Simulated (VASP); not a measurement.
ScB12, 13 atoms in the cell. It takes space group Fm-3m (No. 225, cubic). The conventional cell has a = 7.404 Å, b = 7.404 Å, c = 7.404 Å, α = 90.00°, β = 90.00°, γ = 90.00°. Sc (site symmetry m-3m) has 24 B at 2.75 Å as nearest neighbours. Around B (site symmetry mm2) lie 5 B at 1.69 to 1.77 Å. The cell comes from a database or a generator and needn't be the stable form of this composition.

```yaml
Program: VASP 6.6.1
Task: electric field gradients
Functional: PBE
Potentials_or_basis: VASP PAW PBE potentials, release 64 (Sc_sv, B)
Cutoff: 520 eV
k_mesh: 8 × 8 × 8
Occupations: fermi-dirac, width 0.05 eV
Spin: no spin polarisation
Dipole_correction: no
Further_INCAR_settings: ALGO = Fast; EDIFF = 1e-08; NBANDS = 36
```

Potentials or basis: VASP PAW PBE potentials, release 64 (Sc_sv, B).

Launch:

```bash
$ cat potpaw_PBE.64/Sc_sv/POTCAR potpaw_PBE.64/B/POTCAR > POTCAR
$ mpirun -np 1 vasp_std > vasp.out
```

Hardware: 1 thread of Intel(R) Xeon(R) Platinum 8488C (Sapphire Rapids), on a shared host.

Problem. How long does it take, and how much memory?

Solution. Run time: 4.6 min on 1 thread of Intel(R) Xeon(R) Platinum 8488C (Sapphire Rapids), with other jobs on the host, peak memory 0.28 GiB. Counts: scf iterations 22, k points 29.
